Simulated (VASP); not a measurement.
# Sn2Pt (Fm-3m) in VASP: further runs, part 2 of 2

VASP 6.6.1. The steps go on from the part before.

## Step 4: Relaxation of the atoms, r2SCAN

This run uses another cell than the first one, of 22.22 Å³/atom.

Input file POSCAR:

```
Sn2Pt
1.0
    0.0000000000      3.2182143100      3.2182143100
    3.2182143100      0.0000000000      3.2182143100
    3.2182143100      3.2182143100      0.0000000000
Sn Pt
2 1
Direct
    0.2500000000      0.2500000000      0.2500000000
    0.7500000000      0.7500000000      0.7500000000
    0.0000000000      0.0000000000      0.0000000000
```

Input file INCAR.step1:

```
  PREC = Accurate
  ENCUT = 520
  ISMEAR = -1
  SIGMA = 0.1
  LREAL = False
  LASPH = True
  NELM = 100
  GGA = PE
  ALGO = Normal
  EDIFF = 1E-4
  LWAVE = True
  LCHARG = False
```

Input file INCAR.step2:

```
  PREC = Accurate
  ENCUT = 520
  EDIFF = 1E-6
  ISMEAR = -1
  SIGMA = 0.1
  LREAL = False
  LASPH = True
  NELM = 100
  ALGO = Normal
  ISIF = 2
  LWAVE = False
  LCHARG = False
  METAGGA = R2SCAN
  LMIXTAU = True
  IBRION = 2
  NSW = 50
  EDIFFG = -0.01
  ISTART = 1
```

Input file KPOINTS:

```
regular mesh
0
Gamma
  9 9 9
```

Potentials or basis: VASP PAW PBE potentials, release 64 (Sn_d, Pt).

Started as:

```console
> cat potpaw_PBE.64/Sn_d/POTCAR potpaw_PBE.64/Pt/POTCAR > POTCAR
> cp INCAR.step1 INCAR
> mpirun -np 1 vasp_std > vasp.out
> cp INCAR.step2 INCAR
> mpirun -np 1 vasp_std > vasp.out
```

OUTCAR:

```text
PREC = Accurate
   ENCUT = 520
   EDIFF = 1E-6
   ISMEAR = -1
   LREAL = False
   LASPH = True
   NELM = 100
   ISIF = 2
   METAGGA = R2SCAN
   IBRION = 2
   NSW = 50
   EDIFFG = -0.01
   ISTART = 1

 ion  position               nearest neighbor table
   1  0.250  0.250  0.250-   3 2.79   3 2.79   3 2.79   3 2.79   2 3.22   2 3.22   2 3.22   2 3.22
                             2 3.22   2 3.22
   2  0.750  0.750  0.750-   3 2.79   3 2.79   3 2.79   3 2.79   1 3.22   1 3.22   1 3.22   1 3.22
                             1 3.22   1 3.22
   3  0.000  0.000  0.000-   2 2.79   2 2.79   2 2.79   1 2.79   2 2.79   1 2.79   1 2.79   1 2.79

  LATTYP: Found a face centered cubic cell.
 ALAT       =     6.4364286200

  Lattice vectors:

 A1 = (   0.0000000000,   3.2182143100,   3.2182143100)
 A2 = (   3.2182143100,   0.0000000000,   3.2182143100)
 A3 = (   3.2182143100,   3.2182143100,   0.0000000000)

Analysis of symmetry for initial positions (statically):
=====================================================================
 Subroutine PRICEL returns:
 Original cell was already a primitive cell.

 Routine SETGRP: Setting up the symmetry group for a
 face centered cubic supercell.

 Subroutine GETGRP returns: Found 48 space group operations
 (whereof 48 operations were pure point group operations)
 out of a pool of 48 trial point group operations.

The static configuration has the point symmetry O_h .

Analysis of symmetry for dynamics (positions and initial velocities):
=====================================================================
 Subroutine PRICEL returns:
 Original cell was already a primitive cell.

 Routine SETGRP: Setting up the symmetry group for a
 face centered cubic supercell.

 Subroutine GETGRP returns: Found 48 space group operations
 (whereof 48 operations were pure point group operations)
 out of a pool of 48 trial point group operations.

The dynamic configuration has the point symmetry O_h .

 Subroutine INISYM returns: Found 48 space group operations
 (whereof 48 operations are pure point group operations),
 and found     1 'primitive' translations

----------------------------------------------------------------------------------------

                                     Primitive cell

  volume of cell :      66.6615

  direct lattice vectors                    reciprocal lattice vectors
     0.000000000  3.218214310  3.218214310    -0.155365663  0.155365663  0.155365663
     3.218214310  0.000000000  3.218214310     0.155365663 -0.155365663  0.155365663
     3.218214310  3.218214310  0.000000000     0.155365663  0.155365663 -0.155365663

  length of vectors
     4.551242324  4.551242324  4.551242324     0.269101222  0.269101222  0.269101222

  position of ions in fractional coordinates (direct lattice)
     0.250000000  0.250000000  0.250000000
     0.750000000  0.750000000  0.750000000
     0.000000000  0.000000000  0.000000000

  ion indices of the primitive-cell ions
   primitive index   ion index
                 1           1
                 2           2
                 3           3

----------------------------------------------------------------------------------------

 KPOINTS: regular mesh

Automatic generation of k-mesh.
 Grid dimensions read from file:
 generate k-points for:    9    9    9

 Generating k-lattice:

  Cartesian coordinates                     Fractional coordinates (reciprocal lattice)
    -0.017262851  0.017262851  0.017262851     0.111111111  0.000000000  0.000000000
     0.017262851 -0.017262851  0.017262851     0.000000000  0.111111111  0.000000000
     0.017262851  0.017262851 -0.017262851     0.000000000  0.000000000  0.111111111

  Length of vectors
     0.029900136  0.029900136  0.029900136

  Shift w.r.t. Gamma in fractional coordinates (k-lattice)
     0.000000000  0.000000000  0.000000000

 Subroutine IBZKPT returns following result:
 ===========================================

 Found     35 irreducible k-points:

 Following reciprocal coordinates:
            Coordinates               Weight
  0.000000  0.000000  0.000000      1.000000
  0.111111  0.000000  0.000000      8.000000
  0.222222  0.000000  0.000000      8.000000
  0.333333  0.000000  0.000000      8.000000
  0.444444  0.000000  0.000000      8.000000
  0.111111  0.111111  0.000000      6.000000
[... 16 lines left out ...]
 -0.333333  0.333333  0.000000     12.000000
  0.444444  0.444444  0.000000      6.000000
 [... further k-points ...]
   k-points           NKPTS =     35   k-points in BZ     NKDIM =     35   number of bands    NBANDS=     23
   number of dos      NEDOS =    301   number of ions     NIONS =      3
   total plane-waves  NPLWV =  46656
   dimension x,y,z NGX =    36 NGY =   36 NGZ =   36
   dimension x,y,z NGXF=    72 NGYF=   72 NGZF=   72
   ions per type =               2   1
   NGX,Y,Z   is equivalent  to a cutoff of  13.15, 13.15, 13.15 a.u.
   NGXF,Y,Z  is equivalent  to a cutoff of  26.30, 26.30, 26.30 a.u.
 SYSTEM =  unknown system
   PREC   = accura    normal or accurate (medium, high low for compatibility)
   ISTART =      1    job   : 0-new  1-cont  2-samecut
   ICHARG =      0    charge: 1-file 2-atom 10-const
   ISPIN  =      1    spin polarized calculation?
   LNONCOLLINEAR =      F non collinear calculations
   LSORBIT =      F    spin-orbit coupling
   LASPH  =      T    aspherical Exc in radial PAW
   ENCUT  =  520.0 eV  38.22 Ry    6.18 a.u.   8.46  8.46  8.46*2*pi/ulx,y,z
   NELM   =    100;   NELMIN=  2; NELMDL=  0     # of ELM steps
   EDIFF  = 0.1E-05   stopping-criterion for ELM
   LREAL  =      F    real-space projection
   EDIFFG = -.1E-01   stopping-criterion for IOM
   NSW    =     50    number of steps for IOM
   IBRION =      2    ionic relax: 0-MD 1-quasi-New 2-CG
   NFREE  =      1    steps in history (QN), initial steepest desc. (CG)
   ISIF   =      2    stress and relaxation
   ISYM   =      2    0-nonsym 1-usesym 2-fastsym
   POTIM  = 0.5000    time-step for ionic-motion
   TEBEG  =    0.0;   TEEND  =   0.0 temperature during run
   PSTRESS=    0.0 pullay stress
   NELECT =      38.0000    total number of electrons
   NUPDOWN=      -1.0000    fix difference up-down
   EMIN   =  10.00;   EMAX   =-10.00  energy-range for DOS
   EFERMI =   0.00;   METHOD = LEGACY
   ISMEAR =    -1;   SIGMA  =   0.10  broadening in eV -4-tet -1-fermi 0-gaus
   EFERMI_NEDOS =   21; number of points for ismear=-14 and -15
   IALGO  =     38    algorithm
   IMIX   =      4    mixing-type and parameters
     AMIX     =   0.40;   BMIX     =  1.00
     AMIX_MAG =   1.60;   BMIX_MAG =  1.00
  volume/ion in A,a.u.               =      22.22       149.95
  Fermi-wavevector in a.u.,A,eV,Ry     =   1.357410  2.565133 25.069580  1.842562
  Thomas-Fermi vector in A             =   2.484331
   LORBIT       =      0    0 simple, 1 ext, 2 COOP (PROOUT), +10 PAW based schemes
   METAGGA = R2SCAN    functional components
   LHFCALC =     F    Hartree Fock is set to
   AEXX    =    0.0000 exact exchange contribution
   IVDW    =     0    specifies the selected vdW correction
   LEPSILON=     F    determine dielectric tensor
   LRPA    =     F    only Hartree local field effects (RPA)
 conjugate gradient relaxation of ions
 non-spin polarized calculation
  energy-cutoff  :      520.00
  volume of cell :       66.66
 maximum number of plane-waves:      1820
 NGX is ok and might be reduce to    36
   NGX = 17   NGY = 17   NGZ = 17

 number of electron      38.0000013 magnetization

 Free energy of the ion-electron system (eV)
  ---------------------------------------------------
  ext. energy  EPLUGINS =         0.00000000
  ---------------------------------------------------
  free energy    TOTEN  =      -102.32081741 eV

  energy without entropy =     -102.28864739  energy(sigma->0) =     -102.30473240

 E-fermi :   9.4969     XC(G=0): -12.0547

 val. band max:        9.4943851841   @ k =   0.2222   0.1111   0.0000
 cond. band min:       9.5556897667   @ k =   0.3333   0.0000   0.0000
 fundamental gap:      0.0613045826
 Fermi energy:         9.4968706391

 k-point     1 :       0.0000    0.0000    0.0000
  band No.  band energies     occupation
      1     -13.2090      2.00000
      2     -13.2090      2.00000
      3     -13.1033      2.00000
      4     -13.1033      2.00000
      5     -13.1033      2.00000
      6     -12.9502      2.00000
[... 613 lines left out ...]
     22      16.7872      0.00000
     23      16.7872      0.00000

 [... further k-points ...]

------------------------ aborting loop because EDIFF is reached ----------------------------------------

  FORCE on cell =-STRESS in cart. coord.  units (eV):
  Direction    XX          YY          ZZ          XY          YZ          ZX
  --------------------------------------------------------------------------------------
  -------------------------------------------------------------------------------------
  Total        0.9658717      0.9658717      0.9658717     -0.0000000      0.0000000     -0.0000000
  in kB       23.2142766     23.2142766     23.2142766     -0.0000000      0.0000000     -0.0000000
  external PRESSURE =      23.2142766 kB  Pullay stress =       0.0000000 kB

 VOLUME and BASIS-vectors are now :
 -----------------------------------------------------------------------------
  energy-cutoff  :      520.00
  volume of cell :       66.66
      direct lattice vectors                 reciprocal lattice vectors
     0.000000000  3.218214310  3.218214310    -0.155365663  0.155365663  0.155365663
     3.218214310  0.000000000  3.218214310     0.155365663 -0.155365663  0.155365663
     3.218214310  3.218214310  0.000000000     0.155365663  0.155365663 -0.155365663

 POSITION                                       TOTAL-FORCE (eV/Angst)
 -----------------------------------------------------------------------------------
      1.60911      1.60911      1.60911         0.000000     -0.000000     -0.000000
      4.82732      4.82732      4.82732        -0.000000      0.000000      0.000000
      0.00000      0.00000      0.00000        -0.000000     -0.000000      0.000000
 -----------------------------------------------------------------------------------
    total drift:                                0.000000      0.000000      0.000000

  FREE ENERGIE OF THE ION-ELECTRON SYSTEM (eV)
  ---------------------------------------------------
  free  energy   TOTEN  =      -102.3208174073 eV

  energy  without entropy=     -102.2886473947  energy(sigma->0) =     -102.30473240

 reached required accuracy - stopping structural energy minimisation
```

It took 2.4 min on 1 thread of Intel Xeon Platinum 8375C at 2.90GHz (Ice Lake), shared host; peak memory 0.24 GiB.

What came out:

- Free energy: -102.3208 eV
- Pressure after relaxing: 2.3 GPa
- Band gap on the k mesh: zero (bands 19 and 20 overlap by 3.31 eV)

Final structure:
```yaml
crystal:
  lattice:
    - [0.00000, 3.21821, 3.21821]
    - [3.21821, 0.00000, 3.21821]
    - [3.21821, 3.21821, 0.00000]
  atoms:
    - { symbol: Sn, position: [0.25000, 0.25000, 0.25000] }
    - { symbol: Sn, position: [0.75000, 0.75000, 0.75000] }
    - { symbol: Pt, position: [0.00000, 0.00000, 0.00000] }
```

Caveat: the relaxation stopped at its first step, so nothing moved; the PAW data sets were made with another functional, which shifts forces and pressure a little; spin-orbit coupling is left out, which moves the levels of the heavy elements.

## Step 5: Relaxation of cell and atoms, r2SCAN

This run uses another cell than the first one, of 22.10 Å³/atom.

Input file POSCAR:

```
Sn2Pt
1.0
    0.0000000000      3.2125000000      3.2125000000
    3.2125000000      0.0000000000      3.2125000000
    3.2125000000      3.2125000000      0.0000000000
Sn Pt
2 1
Direct
    0.2500000000      0.2500000000      0.2500000000
    0.7500000000      0.7500000000      0.7500000000
    0.0000000000      0.0000000000      0.0000000000
```

Input file INCAR.step1:

```
ALGO     = Normal         # electronic algorithm
EDIFF    = 1E-4           # SCF threshold, eV
ENCUT    = 600            # plane-wave cutoff, eV
GGA      = PE             # functional
ISMEAR   = -1             # smearing method
LASPH    = True           # aspherical terms in the spheres
LCHARG   = False          # write CHGCAR
LREAL    = False          # projectors in reciprocal space
LWAVE    = True           # write WAVECAR
NELM     = 100            # most SCF steps
PREC     = Accurate       # precision mode
SIGMA    = 0.1            # smearing width, eV
```

Input file INCAR.step2:

```
ALGO     = Normal         # electronic algorithm
EDIFF    = 1E-6           # SCF threshold, eV
EDIFFG   = -0.01          # ionic threshold
ENCUT    = 600            # plane-wave cutoff, eV
IBRION   = 2              # ionic algorithm
ISIF     = 3              # what is computed and relaxed
ISMEAR   = -1             # smearing method
ISTART   = 1            
LASPH    = True           # aspherical terms in the spheres
LCHARG   = False          # write CHGCAR
LMIXTAU  = True         
LREAL    = False          # projectors in reciprocal space
LWAVE    = False          # write WAVECAR
METAGGA  = R2SCAN         # meta-GGA
NELM     = 100            # most SCF steps
NSW      = 80             # ionic steps
PREC     = Accurate       # precision mode
SIGMA    = 0.1            # smearing width, eV
```

Input file KPOINTS:

```
k-points
0
Gamma
  9 9 9
```

Started as:

```console
> cat potpaw_PBE.64/Sn_d/POTCAR potpaw_PBE.64/Pt/POTCAR > POTCAR
> cp INCAR.step1 INCAR
> mpirun -np 1 vasp_std > vasp.out
> cp INCAR.step2 INCAR
> mpirun -np 1 vasp_std > vasp.out
```

Wall time 8.9 min (1 thread of Intel Xeon 8481C, shared host); peak memory 0.28 GiB.

The run converged. Its results:

* Free energy: -102.3323 eV
* Relaxed volume: 22.70 Å³/atom
* Relaxed cell: a = 4.584 Å, b = 4.584 Å, c = 4.584 Å, α = 60.00°, β = 60.00°, γ = 60.00°
* Space group after relaxing (to 0.1 Å): Fm-3m (No. 225)
* Energy gained by relaxing: 5.4 meV/atom
* Ionic steps: 3
* Pressure after relaxing: 0.0 GPa
* Band gap on the k mesh: zero (bands 19 and 20 overlap by 3.29 eV)

The path:
```tsv
step	energy change (eV)	largest force (eV/Å)	pressure (GPa)	volume (Å³)
1	0.0000	0.0000	3.01	66.31
2	0.0067	0.0000	-3.14	70.37
3	-0.0163	0.0000	-0.02	68.11
```

Final structure:
```yaml
crystal:
  lattice:
    - [0.00000, 3.24140, 3.24140]
    - [3.24140, 0.00000, 3.24140]
    - [3.24140, 3.24140, 0.00000]
  atoms:
    - { symbol: Sn, position: [0.25000, 0.25000, 0.25000] }
    - { symbol: Sn, position: [0.75000, 0.75000, 0.75000] }
    - { symbol: Pt, position: [0.00000, 0.00000, 0.00000] }
```

Levels at points of the mesh, in eV from the Fermi level:
```
           k point  band 16  band 17  band 18  band 19  band 20  band 21  band 22  band 23
(0.00, 0.00, 0.00)    -3.77    -2.84     2.47     2.47     2.47     2.77     2.77     2.77
```

Caveat: the PAW data sets were made with another functional, which shifts forces and pressure a little; spin-orbit coupling is left out, which moves the levels of the heavy elements.

## Step 6: Summary

```tsv
task	cell	cutoff (eV)	gap on the mesh (eV)	pressure (GPa)
relaxation of the atoms	atoms relaxed from a = 4.488 Å, angles 60.0°, 3 atoms	520	none	7.8
relaxation of the atoms	atoms relaxed from a = 4.520 Å, angles 60.0°, 3 atoms	520	none	4.9
relaxation of the atoms	atoms relaxed from a = 4.551 Å, angles 60.0°, 3 atoms	520	none	2.3
relaxation of cell and atoms	relaxed from a = 4.543 Å, angles 60.0°, 3 atoms	600	none	0.0
```

Alike in all rows: level r2SCAN; potentials or basis VASP PAW PBE potentials, release 64 (Sn_d, Pt); no spin polarisation; k mesh 9 × 9 × 9; smearing fermi-dirac 0.1 eV.

Caveats: the PAW data sets were made with another functional, which shifts forces and pressure a little; spin-orbit coupling is left out, which moves the levels of the heavy elements; the relaxation stopped at its first step, so nothing moved (at least some runs).

Absolute energies hang on the potentials; compare differences alone.

The gap in the log of VASP goes by the Fermi energy; the results here count the filled bands.